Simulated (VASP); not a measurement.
# YbPb3 (Pm-3m) in VASP: a series of runs

Runs on YbPb3. Level: LDA. Tasks: single point.

All numbers are computed with VASP 6.6.1; they aren't measurements. Logs are shortened: lines on timing, memory, paths and dates and some standing lists are left out, and cuts for length are marked.

## (1) The cell of the first run

The structure is cubic, space group Pm-3m (No. 221). The conventional cell has a = 4.859 Å, b = 4.859 Å, c = 4.859 Å, α = 90.00°, β = 90.00°, γ = 90.00°. Yb (site symmetry m-3m) has 12 Pb at 3.44 Å within 4.5 Å. Within 4.5 Å of Pb (site symmetry 4/mmm) lie 4 Yb at 3.44 Å and 8 Pb at 3.44 Å.

## (2) Single point, LDA

INCAR reads:

```
PREC     = Accurate       # precision mode
ENCUT    = 520            # plane-wave cutoff, eV
EDIFF    = 1E-7           # SCF threshold, eV
ISMEAR   = 1              # smearing method
SIGMA    = 0.1            # smearing width, eV
LREAL    = False          # projectors in reciprocal space
LASPH    = True           # aspherical terms in the spheres
NELM     = 100            # most SCF steps
ALGO     = Normal         # electronic algorithm
ISIF     = 2              # what is computed and relaxed
LWAVE    = False          # write WAVECAR
LCHARG   = True           # write CHGCAR
GGA      = CA             # functional
LELF     = True           # ELF
LVHAR    = True         
NBANDS   = 41             # bands
```

KPOINTS reads:

```
Automatic mesh
0
Gamma
  5 5 5
```

POSCAR reads:

```
YbPb3
1.0
    4.8590000000      0.0000000000      0.0000000000
    0.0000000000      4.8590000000      0.0000000000
    0.0000000000      0.0000000000      4.8590000000
Yb Pb
1 3
Direct
    0.0000000000      0.0000000000      0.0000000000
    0.0000000000      0.5000000000      0.5000000000
    0.5000000000      0.0000000000      0.5000000000
    0.5000000000      0.5000000000      0.0000000000
```

Potentials or basis: VASP PAW PBE potentials, release 64 (Yb, Pb_d).

On the command line:

```console
$ cat potpaw_PBE.64/Yb/POTCAR potpaw_PBE.64/Pb_d/POTCAR > POTCAR
$ mpirun -np 1 vasp_std > vasp.out
```

OUTCAR:

```text
PREC = Accurate
   ENCUT = 520
   EDIFF = 1E-7
   ISMEAR = 1
   LREAL = False
   LASPH = True
   NELM = 100
   ISIF = 2
   GGA = CA

 ion  position               nearest neighbor table
   1  0.000  0.000  0.000-   2 3.44   3 3.44   4 3.44   2 3.44   3 3.44   2 3.44   4 3.44   2 3.44
                             3 3.44   4 3.44   3 3.44   4 3.44
   2  0.000  0.500  0.500-   1 3.44   3 3.44   4 3.44   1 3.44   4 3.44   1 3.44   3 3.44   1 3.44
                             3 3.44   4 3.44   4 3.44   3 3.44
   3  0.500  0.000  0.500-   1 3.44   2 3.44   4 3.44   1 3.44   4 3.44   2 3.44   4 3.44   4 3.44
                             1 3.44   2 3.44   1 3.44   2 3.44
   4  0.500  0.500  0.000-   1 3.44   2 3.44   3 3.44   2 3.44   3 3.44   1 3.44   3 3.44   3 3.44
                             1 3.44   2 3.44   2 3.44   1 3.44

  LATTYP: Found a simple cubic cell.
 ALAT       =     4.8590000000

  Lattice vectors:

 A1 = (   4.8590000000,   0.0000000000,   0.0000000000)
 A2 = (   0.0000000000,   4.8590000000,   0.0000000000)
 A3 = (   0.0000000000,   0.0000000000,   4.8590000000)

Analysis of symmetry for initial positions (statically):
=====================================================================
 Subroutine PRICEL returns:
 Original cell was already a primitive cell.

 Routine SETGRP: Setting up the symmetry group for a
 simple cubic supercell.

 Subroutine GETGRP returns: Found 48 space group operations
 (whereof 48 operations were pure point group operations)
 out of a pool of 48 trial point group operations.

The static configuration has the point symmetry O_h .

Analysis of symmetry for dynamics (positions and initial velocities):
=====================================================================
 Subroutine PRICEL returns:
 Original cell was already a primitive cell.

 Routine SETGRP: Setting up the symmetry group for a
 simple cubic supercell.

 Subroutine GETGRP returns: Found 48 space group operations
 (whereof 48 operations were pure point group operations)
 out of a pool of 48 trial point group operations.

The dynamic configuration has the point symmetry O_h .

 Subroutine INISYM returns: Found 48 space group operations
 (whereof 48 operations are pure point group operations),
 and found     1 'primitive' translations

----------------------------------------------------------------------------------------

                                     Primitive cell

  volume of cell :     114.7204

  direct lattice vectors                    reciprocal lattice vectors
     4.859000000  0.000000000  0.000000000     0.205803663  0.000000000  0.000000000
     0.000000000  4.859000000  0.000000000     0.000000000  0.205803663  0.000000000
     0.000000000  0.000000000  4.859000000     0.000000000  0.000000000  0.205803663

  length of vectors
     4.859000000  4.859000000  4.859000000     0.205803663  0.205803663  0.205803663

  position of ions in fractional coordinates (direct lattice)
     0.000000000  0.000000000  0.000000000
     0.000000000  0.500000000  0.500000000
     0.500000000  0.000000000  0.500000000
     0.500000000  0.500000000  0.000000000

  ion indices of the primitive-cell ions
   primitive index   ion index
                 1           1
                 2           2
                 3           3
                 4           4

----------------------------------------------------------------------------------------

 KPOINTS: Automatic mesh

Automatic generation of k-mesh.
 Grid dimensions read from file:
 generate k-points for:    5    5    5

 Generating k-lattice:

  Cartesian coordinates                     Fractional coordinates (reciprocal lattice)
     0.041160733  0.000000000  0.000000000     0.200000000  0.000000000  0.000000000
     0.000000000  0.041160733  0.000000000     0.000000000  0.200000000  0.000000000
     0.000000000  0.000000000  0.041160733     0.000000000  0.000000000  0.200000000

  Length of vectors
     0.041160733  0.041160733  0.041160733

  Shift w.r.t. Gamma in fractional coordinates (k-lattice)
     0.000000000  0.000000000  0.000000000

 Subroutine IBZKPT returns following result:
 ===========================================

 Found     10 irreducible k-points:

 Following reciprocal coordinates:
            Coordinates               Weight
  0.000000  0.000000  0.000000      1.000000
  0.200000  0.000000  0.000000      6.000000
  0.400000  0.000000  0.000000      6.000000
  0.200000  0.200000  0.000000     12.000000
  0.400000  0.200000  0.000000     24.000000
  0.400000  0.400000  0.000000     12.000000
  0.200000  0.200000  0.200000      8.000000
  0.400000  0.200000  0.200000     24.000000
  0.400000  0.400000  0.200000     24.000000
  0.400000  0.400000  0.400000      8.000000
   k-points           NKPTS =     10   k-points in BZ     NKDIM =     10   number of bands    NBANDS=     41
   number of dos      NEDOS =    301   number of ions     NIONS =      4
   total plane-waves  NPLWV =  46656
   dimension x,y,z NGX =    36 NGY =   36 NGZ =   36
   dimension x,y,z NGXF=    72 NGYF=   72 NGZF=   72
   ions per type =               1   3
   NGX,Y,Z   is equivalent  to a cutoff of  12.32, 12.32, 12.32 a.u.
   NGXF,Y,Z  is equivalent  to a cutoff of  24.63, 24.63, 24.63 a.u.
 SYSTEM =  unknown system
   PREC   = accura    normal or accurate (medium, high low for compatibility)
   ISTART =      0    job   : 0-new  1-cont  2-samecut
   ICHARG =      2    charge: 1-file 2-atom 10-const
   ISPIN  =      1    spin polarized calculation?
   LNONCOLLINEAR =      F non collinear calculations
   LSORBIT =      F    spin-orbit coupling
   LASPH  =      T    aspherical Exc in radial PAW
   ENCUT  =  520.0 eV  38.22 Ry    6.18 a.u.   9.03  9.03  9.03*2*pi/ulx,y,z
   NELM   =    100;   NELMIN=  2; NELMDL= -5     # of ELM steps
   EDIFF  = 0.1E-06   stopping-criterion for ELM
   LREAL  =      F    real-space projection
   EDIFFG = 0.1E-05   stopping-criterion for IOM
   NSW    =      0    number of steps for IOM
   IBRION =     -1    ionic relax: 0-MD 1-quasi-New 2-CG
   NFREE  =      0    steps in history (QN), initial steepest desc. (CG)
   ISIF   =      2    stress and relaxation
   ISYM   =      2    0-nonsym 1-usesym 2-fastsym
   POTIM  = 0.5000    time-step for ionic-motion
   TEBEG  =    0.0;   TEEND  =   0.0 temperature during run
   PSTRESS=    0.0 pullay stress
   NELECT =      66.0000    total number of electrons
   NUPDOWN=      -1.0000    fix difference up-down
   EMIN   =  10.00;   EMAX   =-10.00  energy-range for DOS
   EFERMI =   0.00;   METHOD = LEGACY
   ISMEAR =     1;   SIGMA  =   0.10  broadening in eV -4-tet -1-fermi 0-gaus
   EFERMI_NEDOS =   21; number of points for ismear=-14 and -15
   IALGO  =     38    algorithm
   IMIX   =      4    mixing-type and parameters
     AMIX     =   0.40;   BMIX     =  1.00
     AMIX_MAG =   1.60;   BMIX_MAG =  1.00
  volume/ion in A,a.u.               =      28.68       193.54
  Fermi-wavevector in a.u.,A,eV,Ry     =   1.361578  2.573010 25.223774  1.853895
  Thomas-Fermi vector in A             =   2.488142
   LORBIT       =      0    0 simple, 1 ext, 2 COOP (PROOUT), +10 PAW based schemes
   GGA     = CA    functional components
   LHFCALC =     F    Hartree Fock is set to
   AEXX    =    0.0000 exact exchange contribution
   IVDW    =     0    specifies the selected vdW correction
   LEPSILON=     F    determine dielectric tensor
   LRPA    =     F    only Hartree local field effects (RPA)
 non-spin polarized calculation
 Methfessel and Paxton  Order N= 1 SIGMA  =   0.10
  energy-cutoff  :      520.00
  volume of cell :      114.72
 maximum number of plane-waves:      3100
   NGX = 19   NGY = 19   NGZ = 19

 number of electron      66.0000035 magnetization

 Free energy of the ion-electron system (eV)
  ---------------------------------------------------
  ext. energy  EPLUGINS =         0.00000000
  ---------------------------------------------------
  free energy    TOTEN  =       -18.37790034 eV

  energy without entropy =      -18.38033190  energy(sigma->0) =      -18.37871086

 E-fermi :   6.1328     XC(G=0): -10.7453

 val. band max:        6.0712056577   @ k =   0.4000   0.2000   0.2000
 cond. band min:       6.2026175049   @ k =   0.4000   0.2000   0.0000
 fundamental gap:      0.1314118472
 Fermi energy:         6.1327543190

 k-point     1 :       0.0000    0.0000    0.0000
  band No.  band energies     occupation
      1     -45.3438      2.00000
      2     -17.8824      2.00000
      3     -17.8824      2.00000
      4     -17.8824      2.00000
      5     -10.7791      2.00000
      6     -10.7791      2.00000
[... 33 lines left out ...]
     40       8.9965      0.00000
     41       8.9965      0.00000

 k-point     2 :       0.2000    0.0000    0.0000
  band No.  band energies     occupation
      1     -45.3437      2.00000
      2     -17.8883      2.00000
      3     -17.8829      2.00000
      4     -17.8829      2.00000
      5     -10.7719      2.00000
      6     -10.7366      2.00000
[... 33 lines left out ...]
     40      10.1714      0.00000
     41      10.1720      0.00000

 k-point     3 :       0.4000    0.0000    0.0000
  band No.  band energies     occupation
      1     -45.3437      2.00000
      2     -17.8979      2.00000
      3     -17.8839      2.00000
      4     -17.8839      2.00000
      5     -10.7594      2.00000
      6     -10.6639      2.00000
[... 33 lines left out ...]
     40       9.5423      0.00000
     41      11.0397      0.00000

 k-point     4 :       0.2000    0.2000    0.0000
  band No.  band energies     occupation
      1     -45.3437      2.00000
      2     -17.8894      2.00000
      3     -17.8871      2.00000
      4     -17.8835      2.00000
      5     -10.7411      2.00000
      6     -10.7266      2.00000
[... 209 lines left out ...]
     40       9.9734      0.00000
     41      11.2199      0.00000

 k-point     9 :       0.4000    0.4000    0.2000
  band No.  band energies     occupation
      1     -45.3436      2.00000
      2     -17.8944      2.00000
      3     -17.8934      2.00000
      4     -17.8876      2.00000
      5     -10.6774      2.00000
      6     -10.6468      2.00000
[... 33 lines left out ...]
     40      10.4284      0.00000
     41      11.2500      0.00000

 k-point    10 :       0.4000    0.4000    0.4000
  band No.  band energies     occupation
      1     -45.3436      2.00000
      2     -17.8928      2.00000
      3     -17.8914      2.00000
      4     -17.8914      2.00000
      5     -10.6843      2.00000
      6     -10.6555      2.00000
[... 33 lines left out ...]
     40      11.3929      0.00000
     41      11.4020      0.00000

------------------------ aborting loop because EDIFF is reached ----------------------------------------

  FORCE on cell =-STRESS in cart. coord.  units (eV):
  Direction    XX          YY          ZZ          XY          YZ          ZX
  --------------------------------------------------------------------------------------
  -------------------------------------------------------------------------------------
  Total       -2.0863952     -2.0863952     -2.0863952     -0.0000000      0.0000000      0.0000000
  in kB      -29.1384507    -29.1384507    -29.1384507     -0.0000000      0.0000000      0.0000000
  external PRESSURE =     -29.1384507 kB  Pullay stress =       0.0000000 kB

 VOLUME and BASIS-vectors are now :
 -----------------------------------------------------------------------------
  energy-cutoff  :      520.00
  volume of cell :      114.72
      direct lattice vectors                 reciprocal lattice vectors
     4.859000000  0.000000000  0.000000000     0.205803663  0.000000000  0.000000000
     0.000000000  4.859000000  0.000000000     0.000000000  0.205803663  0.000000000
     0.000000000  0.000000000  4.859000000     0.000000000  0.000000000  0.205803663

 POSITION                                       TOTAL-FORCE (eV/Angst)
 -----------------------------------------------------------------------------------
      0.00000      0.00000      0.00000         0.000000      0.000000      0.000000
      0.00000      2.42950      2.42950         0.000000      0.000000      0.000000
      2.42950      0.00000      2.42950         0.000000      0.000000      0.000000
      2.42950      2.42950      0.00000         0.000000      0.000000      0.000000
 -----------------------------------------------------------------------------------
    total drift:                                0.000000      0.000000      0.000000

  FREE ENERGIE OF THE ION-ELECTRON SYSTEM (eV)
  ---------------------------------------------------
  free  energy   TOTEN  =       -18.3779003442 eV

  energy  without entropy=      -18.3803319005  energy(sigma->0) =      -18.37871086
```

Run time: 50 s. Hardware: 1 thread of Intel Xeon 6975P-C (Granite Rapids), shared host; peak memory 0.2 GiB.

What came out:

```
Free energy            : -18.3779 eV
Pressure               : -2.9 GPa
Band gap on the k mesh : zero (bands 33 and 34 overlap by 1.52 eV)
```

Caveat: the PAW data sets were made with another functional, which shifts forces and pressure a little; spin-orbit coupling is left out, which moves the levels of the heavy elements. Spin polarisation is off, so any magnetic state and its effect on volume and gap are missing.

## (3) Single point, LDA

INCAR reads:

```
SYSTEM = YbPb3
ALGO = Normal ; EDIFF = 1E-6
ENCUT = 520 ; GGA = CA
ISIF = 2 ; ISMEAR = 1
LASPH = .TRUE. ; LCHARG = .FALSE.
LREAL = .FALSE. ; LWAVE = .FALSE.
NBANDS = 41 ; NELM = 100
PREC = Accurate ; SIGMA = 0.1
```

KPOINTS reads:

```
k-points
0
G
  5 5 5
  0 0 0
```

POSCAR is that of step 2.

Potentials or basis: VASP PAW PBE potentials, release 64 (Yb, Pb_d).

On the command line:

```console
$ cat potpaw_PBE.64/Yb/POTCAR potpaw_PBE.64/Pb_d/POTCAR > POTCAR
$ mpirun -np 1 vasp_std > vasp.out
```

Wall time 41 s (1 thread of Intel Xeon 6975P-C (Granite Rapids), shared host); peak memory 0.2 GiB.

The run converged. Its results:

| Property | Result |
| --- | --- |
| Free energy | -18.3779 eV |
| Pressure | -3.4 GPa |
| Band gap on the k mesh | zero (bands 33 and 34 overlap by 1.52 eV) |

Levels at points of the mesh, in eV from the Fermi level:
| k point | band 29 | band 30 | band 31 | band 32 | band 33 | band 34 | band 35 | band 36 | band 37 | band 38 |
| --- | --- | --- | --- | --- | --- | --- | --- | --- | --- | --- |
| (0.00, 0.00, 0.00) | -0.49 | -0.43 | -0.43 | -0.43 | 1.37 | 2.30 | 2.30 | 2.30 | 2.60 | 2.60 |

Caveat: the cell stands under tension; the PAW data sets were made with another functional, which shifts forces and pressure a little; spin-orbit coupling is left out, which moves the levels of the heavy elements. Spin polarisation is off, so any magnetic state and its effect on volume and gap are missing.

The gap in the log of VASP goes by the Fermi energy; the results here count the filled bands.